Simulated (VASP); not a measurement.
# Si in VASP: relaxation of the atoms with LDA

Aim: the relaxation of the atoms of Si with LDA.

All numbers are computed with VASP 6.6.1; they aren't measurements. Logs are shortened: lines on timing, memory, paths and dates and some standing lists are left out, and cuts for length are marked.

### Step 1. The cell of the first run

The cell holds a slab with vacuum, 8 atoms: a = 3.802 Å, b = 3.802 Å, c = 24.226 Å, α = 90.00°, β = 90.00°, γ = 120.00°.

### Step 2. Relaxation of the atoms, LDA

INCAR reads:

```
ALGO = Normal
DIPOL = 0.5 0.5 0.500
EDIFF = 1E-7
EDIFFG = -0.03
ENCUT = 520
IBRION = 2
IDIPOL = 3
ISIF = 2
ISMEAR = 0
LASPH = T
LCHARG = F
LDIPOL = T
LREAL = F
LWAVE = F
NELM = 100
NSW = 70
PREC = Accurate
SIGMA = 0.05
```

KPOINTS reads:

```
k-points
0
Gamma
  9 9 1
```

POSCAR reads:

```
Si
1.0
    3.8016851310      0.0000000000      0.0000000000
   -1.9008425655      3.2923559006      0.0000000000
    0.0000000000      0.0000000000     24.2258696468
Si
8
Selective dynamics
Direct
    0.6666666667      0.3333333333      0.2889473155  F F F
    0.3333333333      0.6666666667      0.3216738518  F F F
    0.3333333333      0.6666666667      0.4187402597  F F F
    0.6666666667      0.3333333333      0.4514667961  F F F
    0.6666666667      0.3333333333      0.5485332039  T T T
    0.3333333333      0.6666666667      0.5812597403  T T T
    0.3333333333      0.6666666667      0.6783261482  T T T
    0.6666666667      0.3333333333      0.7110526845  T T T
```

Potentials or basis: VASP PAW LDA potentials, release 64 (Si).

Command:

```
$ cat potpaw_LDA.64/Si/POTCAR > POTCAR
$ mpirun -np 1 vasp_std > vasp.out
```

OUTCAR:

```text
EDIFF = 1E-7
   EDIFFG = -0.03
   ENCUT = 520
   IBRION = 2
   ISIF = 2
   ISMEAR = 0
   LASPH = T
   LREAL = F
   NELM = 100
   NSW = 70
   PREC = Accurate

 ion  position               nearest neighbor table
   1  0.667  0.333  0.289-   2 2.33   2 2.33   2 2.33
   2  0.333  0.667  0.322-   1 2.33   1 2.33   1 2.33   3 2.35
   3  0.333  0.667  0.419-   4 2.33   4 2.33   4 2.33   2 2.35
   4  0.667  0.333  0.451-   3 2.33   3 2.33   3 2.33   5 2.35
   5  0.667  0.333  0.549-   6 2.33   6 2.33   6 2.33   4 2.35
   6  0.333  0.667  0.581-   5 2.33   5 2.33   5 2.33   7 2.35
   7  0.333  0.667  0.678-   8 2.33   8 2.33   8 2.33   6 2.35
   8  0.667  0.333  0.711-   7 2.33   7 2.33   7 2.33

  LATTYP: Found a hexagonal cell.
 ALAT       =     3.8016851310
 C/A-ratio  =     6.3724029771

  Lattice vectors:

 A1 = (   3.8016851310,   0.0000000000,   0.0000000000)
 A2 = (  -1.9008425655,   3.2923559006,   0.0000000000)
 A3 = (   0.0000000000,   0.0000000000,  24.2258696468)

Analysis of symmetry for initial positions (statically):
=====================================================================
 Subroutine PRICEL returns:
 Original cell was already a primitive cell.

 Routine SETGRP: Setting up the symmetry group for a
 hexagonal supercell.

 Subroutine GETGRP returns: Found 12 space group operations
 (whereof 12 operations were pure point group operations)
 out of a pool of 24 trial point group operations.

The static configuration has the point symmetry D_3h.

Analysis of symmetry for dynamics (positions and initial velocities):
=====================================================================
 Subroutine PRICEL returns:
 Original cell was already a primitive cell.

 Routine SETGRP: Setting up the symmetry group for a
 hexagonal supercell.

 Subroutine GETGRP returns: Found 12 space group operations
 (whereof 12 operations were pure point group operations)
 out of a pool of 24 trial point group operations.

The dynamic configuration has the point symmetry D_3h.

Analysis of constrained symmetry for selective dynamics:
=====================================================================
 Subroutine PRICEL returns:
 Original cell was already a primitive cell.

 Routine SETGRP: Setting up the symmetry group for a
 hexagonal supercell.

 Subroutine GETGRP returns: Found  6 space group operations
 (whereof  6 operations were pure point group operations)
 out of a pool of 24 trial point group operations.

The constrained configuration has the point symmetry C_3v.

 Subroutine INISYM returns: Found  6 space group operations
 (whereof  6 operations are pure point group operations),
 and found     1 'primitive' translations

----------------------------------------------------------------------------------------

                                     Primitive cell

  volume of cell :     303.2231

  direct lattice vectors                    reciprocal lattice vectors
     3.801685131  0.000000000  0.000000000     0.263041248  0.151866935  0.000000000
    -1.900842566  3.292355901  0.000000000     0.000000000  0.303733870  0.000000000
     0.000000000  0.000000000 24.225869647     0.000000000  0.000000000  0.041278188

  length of vectors
     3.801685131  3.801685131 24.225869647     0.303733870  0.303733870  0.041278188

  position of ions in fractional coordinates (direct lattice)
     0.666666667  0.333333333  0.288947316
     0.333333333  0.666666667  0.321673852
     0.333333333  0.666666667  0.418740260
     0.666666667  0.333333333  0.451466796
     0.666666667  0.333333333  0.548533204
     0.333333333  0.666666667  0.581259740
     0.333333333  0.666666667  0.678326148
     0.666666667  0.333333333  0.711052684

  ion indices of the primitive-cell ions
   primitive index   ion index
                 1           1
                 2           2
                 3           3
                 4           4
                 5           5
                 6           6
                 7           7
                 8           8

----------------------------------------------------------------------------------------

 KPOINTS: k-points

Automatic generation of k-mesh.
 Grid dimensions read from file:
 generate k-points for:    9    9    1

 Generating k-lattice:

  Cartesian coordinates                     Fractional coordinates (reciprocal lattice)
     0.029226805  0.016874104  0.000000000     0.111111111  0.000000000  0.000000000
     0.000000000  0.033748208  0.000000000     0.000000000  0.111111111  0.000000000
     0.000000000  0.000000000  0.041278188     0.000000000  0.000000000  1.000000000

  Length of vectors
     0.033748208  0.033748208  0.041278188

  Shift w.r.t. Gamma in fractional coordinates (k-lattice)
     0.000000000  0.000000000  0.000000000

 Subroutine IBZKPT returns following result:
 ===========================================

 Found     12 irreducible k-points:

 Following reciprocal coordinates:
            Coordinates               Weight
  0.000000  0.000000  0.000000      1.000000
  0.111111  0.000000  0.000000      6.000000
  0.222222 -0.000000  0.000000      6.000000
  0.333333 -0.000000  0.000000      6.000000
  0.444444 -0.000000  0.000000      6.000000
  0.111111  0.111111  0.000000      6.000000
  0.222222  0.111111  0.000000     12.000000
  0.333333  0.111111  0.000000     12.000000
  0.444444  0.111111  0.000000      6.000000
  0.222222  0.222222  0.000000      6.000000
  0.333333  0.222222  0.000000     12.000000
  0.333333  0.333333  0.000000      2.000000
   k-points           NKPTS =     12   k-points in BZ     NKDIM =     12   number of bands    NBANDS=     21
   number of dos      NEDOS =    301   number of ions     NIONS =      8
   total plane-waves  NPLWV = 141120
   dimension x,y,z NGX =    28 NGY =   28 NGZ =  180
   dimension x,y,z NGXF=    56 NGYF=   56 NGZF=  360
   ions per type =               8
   NGX,Y,Z   is equivalent  to a cutoff of  12.24, 12.24, 12.35 a.u.
   NGXF,Y,Z  is equivalent  to a cutoff of  24.49, 24.49, 24.70 a.u.
 SYSTEM =  unknown system
   PREC   = accura    normal or accurate (medium, high low for compatibility)
   ISTART =      0    job   : 0-new  1-cont  2-samecut
   ICHARG =      2    charge: 1-file 2-atom 10-const
   ISPIN  =      1    spin polarized calculation?
   LNONCOLLINEAR =      F non collinear calculations
   LSORBIT =      F    spin-orbit coupling
   LASPH  =      T    aspherical Exc in radial PAW
   ENCUT  =  520.0 eV  38.22 Ry    6.18 a.u.   7.07  7.07 45.04*2*pi/ulx,y,z
   NELM   =    100;   NELMIN=  2; NELMDL= -5     # of ELM steps
   EDIFF  = 0.1E-06   stopping-criterion for ELM
   LREAL  =      F    real-space projection
   EDIFFG = -.3E-01   stopping-criterion for IOM
   NSW    =     70    number of steps for IOM
   IBRION =      2    ionic relax: 0-MD 1-quasi-New 2-CG
   NFREE  =      1    steps in history (QN), initial steepest desc. (CG)
   ISIF   =      2    stress and relaxation
   ISYM   =      2    0-nonsym 1-usesym 2-fastsym
   POTIM  = 0.5000    time-step for ionic-motion
   TEBEG  =    0.0;   TEEND  =   0.0 temperature during run
   PSTRESS=    0.0 pullay stress
   NELECT =      32.0000    total number of electrons
   NUPDOWN=      -1.0000    fix difference up-down
   EMIN   =  10.00;   EMAX   =-10.00  energy-range for DOS
   EFERMI =   0.00;   METHOD = LEGACY
   ISMEAR =     0;   SIGMA  =   0.05  broadening in eV -4-tet -1-fermi 0-gaus
   EFERMI_NEDOS =   21; number of points for ismear=-14 and -15
   IALGO  =     38    algorithm
   IMIX   =      4    mixing-type and parameters
     AMIX     =   0.40;   BMIX     =  1.00
     AMIX_MAG =   1.60;   BMIX_MAG =  1.00
  volume/ion in A,a.u.               =      37.90       255.78
  Fermi-wavevector in a.u.,A,eV,Ry     =   0.773637  1.461962  8.143286  0.598515
  Thomas-Fermi vector in A             =   1.875524
   LORBIT       =      0    0 simple, 1 ext, 2 COOP (PROOUT), +10 PAW based schemes
   GGA     = CA    functional components
   LHFCALC =     F    Hartree Fock is set to
   AEXX    =    0.0000 exact exchange contribution
   IVDW    =     0    specifies the selected vdW correction
   LEPSILON=     F    determine dielectric tensor
   LRPA    =     F    only Hartree local field effects (RPA)
 conjugate gradient relaxation of ions
 non-spin polarized calculation
 Gauss-broadening in eV      SIGMA  =   0.05
  energy-cutoff  :      520.00
  volume of cell :      303.22
 maximum number of plane-waves:      8193
   NGX = 15   NGY = 15   NGZ = 91

--------------------------------------- Ionic step        1  -------------------------------------------

 number of electron      31.9999998 magnetization

 Free energy of the ion-electron system (eV)
  ---------------------------------------------------
  ext. energy  EPLUGINS =         0.00000000
  ---------------------------------------------------
  free energy    TOTEN  =       -44.74039646 eV

  energy without entropy =      -44.73539073  energy(sigma->0) =      -44.73789359

------------------------ aborting loop because EDIFF is reached ----------------------------------------

 vacuum level on the upper side and lower side of the slab       (xc-potential included)        -0.102        -0.102

  FORCE on cell =-STRESS in cart. coord.  units (eV):
  Direction    XX          YY          ZZ          XY          YZ          ZX
  --------------------------------------------------------------------------------------
  -------------------------------------------------------------------------------------
  Total       -0.3765574     -0.3765574     -0.3318729     -0.0000000      0.0000000     -0.0000000
  in kB       -1.9896628     -1.9896628     -1.7535578     -0.0000000      0.0000000     -0.0000000
  external PRESSURE =      -1.9109611 kB  Pullay stress =       0.0000000 kB
[... 23 lines left out ...]
  FREE ENERGIE OF THE ION-ELECTRON SYSTEM (eV)
  ---------------------------------------------------
  free  energy   TOTEN  =       -44.7403964598 eV

  energy  without entropy=      -44.7353907295  energy(sigma->0) =      -44.73789359

 dipolmoment           0.000000      0.000000      0.000001 electrons x Angstroem

--------------------------------------- Ionic step        2  -------------------------------------------

 number of electron      31.9999998 magnetization

------------------------ aborting loop because EDIFF is reached ----------------------------------------
[... 289 lines left out ...]
--------------------------------------- Ionic step        9  -------------------------------------------

 number of electron      31.9999998 magnetization

 dipolmoment           0.000000      0.000000     -0.009233 electrons x Angstroem

 Free energy of the ion-electron system (eV)
  ---------------------------------------------------
  ext. energy  EPLUGINS =         0.00000000
  ---------------------------------------------------
  free energy    TOTEN  =       -44.77935800 eV

  energy without entropy =      -44.77544254  energy(sigma->0) =      -44.77740027

 E-fermi :   0.6788     XC(G=0):  -5.6435

 val. band max:        0.6024738797   @ k =   0.1111   0.0000   0.0000
 cond. band min:       0.7195229154   @ k =   0.3333   0.2222   0.0000
 fundamental gap:      0.1170490357
 Fermi energy:         0.6787631460

 k-point     1 :       0.0000    0.0000    0.0000
  band No.  band energies     occupation
      1     -11.2301      2.00000
      2     -10.7178      2.00000
      3      -9.9751      2.00000
      4      -9.2861      2.00000
      5      -5.6344      2.00000
      6      -4.0137      2.00000
[... 277 lines left out ...]
     20       3.6661      0.00000
     21       4.2512      0.00000

------------------------ aborting loop because EDIFF is reached ----------------------------------------

 vacuum level on the upper side and lower side of the slab       (xc-potential included)        -0.074         0.056

  FORCE on cell =-STRESS in cart. coord.  units (eV):
  Direction    XX          YY          ZZ          XY          YZ          ZX
  --------------------------------------------------------------------------------------
  -------------------------------------------------------------------------------------
  Total        0.2954717      0.2954717     -0.4988035      0.0000000      0.0000000      0.0000000
  in kB        1.5612203      1.5612203     -2.6355894      0.0000000      0.0000000      0.0000000
  external PRESSURE =       0.1622837 kB  Pullay stress =       0.0000000 kB
[... 23 lines left out ...]
  FREE ENERGIE OF THE ION-ELECTRON SYSTEM (eV)
  ---------------------------------------------------
  free  energy   TOTEN  =       -44.7793579986 eV

  energy  without entropy=      -44.7754425396  energy(sigma->0) =      -44.77740027

 reached required accuracy - stopping structural energy minimisation

 vacuum level on the upper side and lower side of the slab         5.544         5.677
```

Run time: 6.7 min. Hardware: 1 thread of Intel Xeon Platinum 8375C at 2.90GHz (Ice Lake), shared host; peak memory 0.31 GiB.

Results:

* Free energy: -44.7794 eV
* Energy gained by relaxing: 4.9 meV/atom
* Ionic steps: 9
* Band gap on the k mesh: zero (band 16 reaches 0.83 eV, above the bottom of band 17 at 0.48 eV)

The path:
```
step  energy change (eV)  largest force on free atoms (eV/Å)  pressure (GPa)
   1              0.0000                              0.7405           -0.19
   2             -0.0301                              0.3052           -0.12
   3             -0.0341                              0.2002           -0.08
   4             -0.0341                              0.2085           -0.07
   5             -0.0370                              0.1031           -0.05
   6             -0.0379                              0.0945           -0.03
   7             -0.0386                              0.0371           -0.01
   8             -0.0388                              0.0319            0.01
   9             -0.0390                              0.0293            0.02
```

Final structure:
```yaml
crystal:
  lattice:
    - [3.80169, 0.00000, 0.00000]
    - [-1.90084, 3.29236, 0.00000]
    - [0.00000, 0.00000, 24.22587]
  atoms:
    - { symbol: Si, position: [0.66667, 0.33333, 0.28895] }
    - { symbol: Si, position: [0.33333, 0.66667, 0.32167] }
    - { symbol: Si, position: [0.33333, 0.66667, 0.41874] }
    - { symbol: Si, position: [0.66667, 0.33333, 0.45147] }
    - { symbol: Si, position: [0.66667, 0.33333, 0.54883] }
    - { symbol: Si, position: [0.33333, 0.66667, 0.58126] }
    - { symbol: Si, position: [0.33333, 0.66667, 0.68027] }
    - { symbol: Si, position: [0.66667, 0.33333, 0.70791] }
```

Levels at points of the mesh, in eV from the Fermi level:
```
           k point  band 13  band 14  band 15  band 16  band 17  band 18  band 19  band 20
(0.00, 0.00, 0.00)    -0.30    -0.30     0.15     0.15     0.70     1.47     1.97     2.49
```
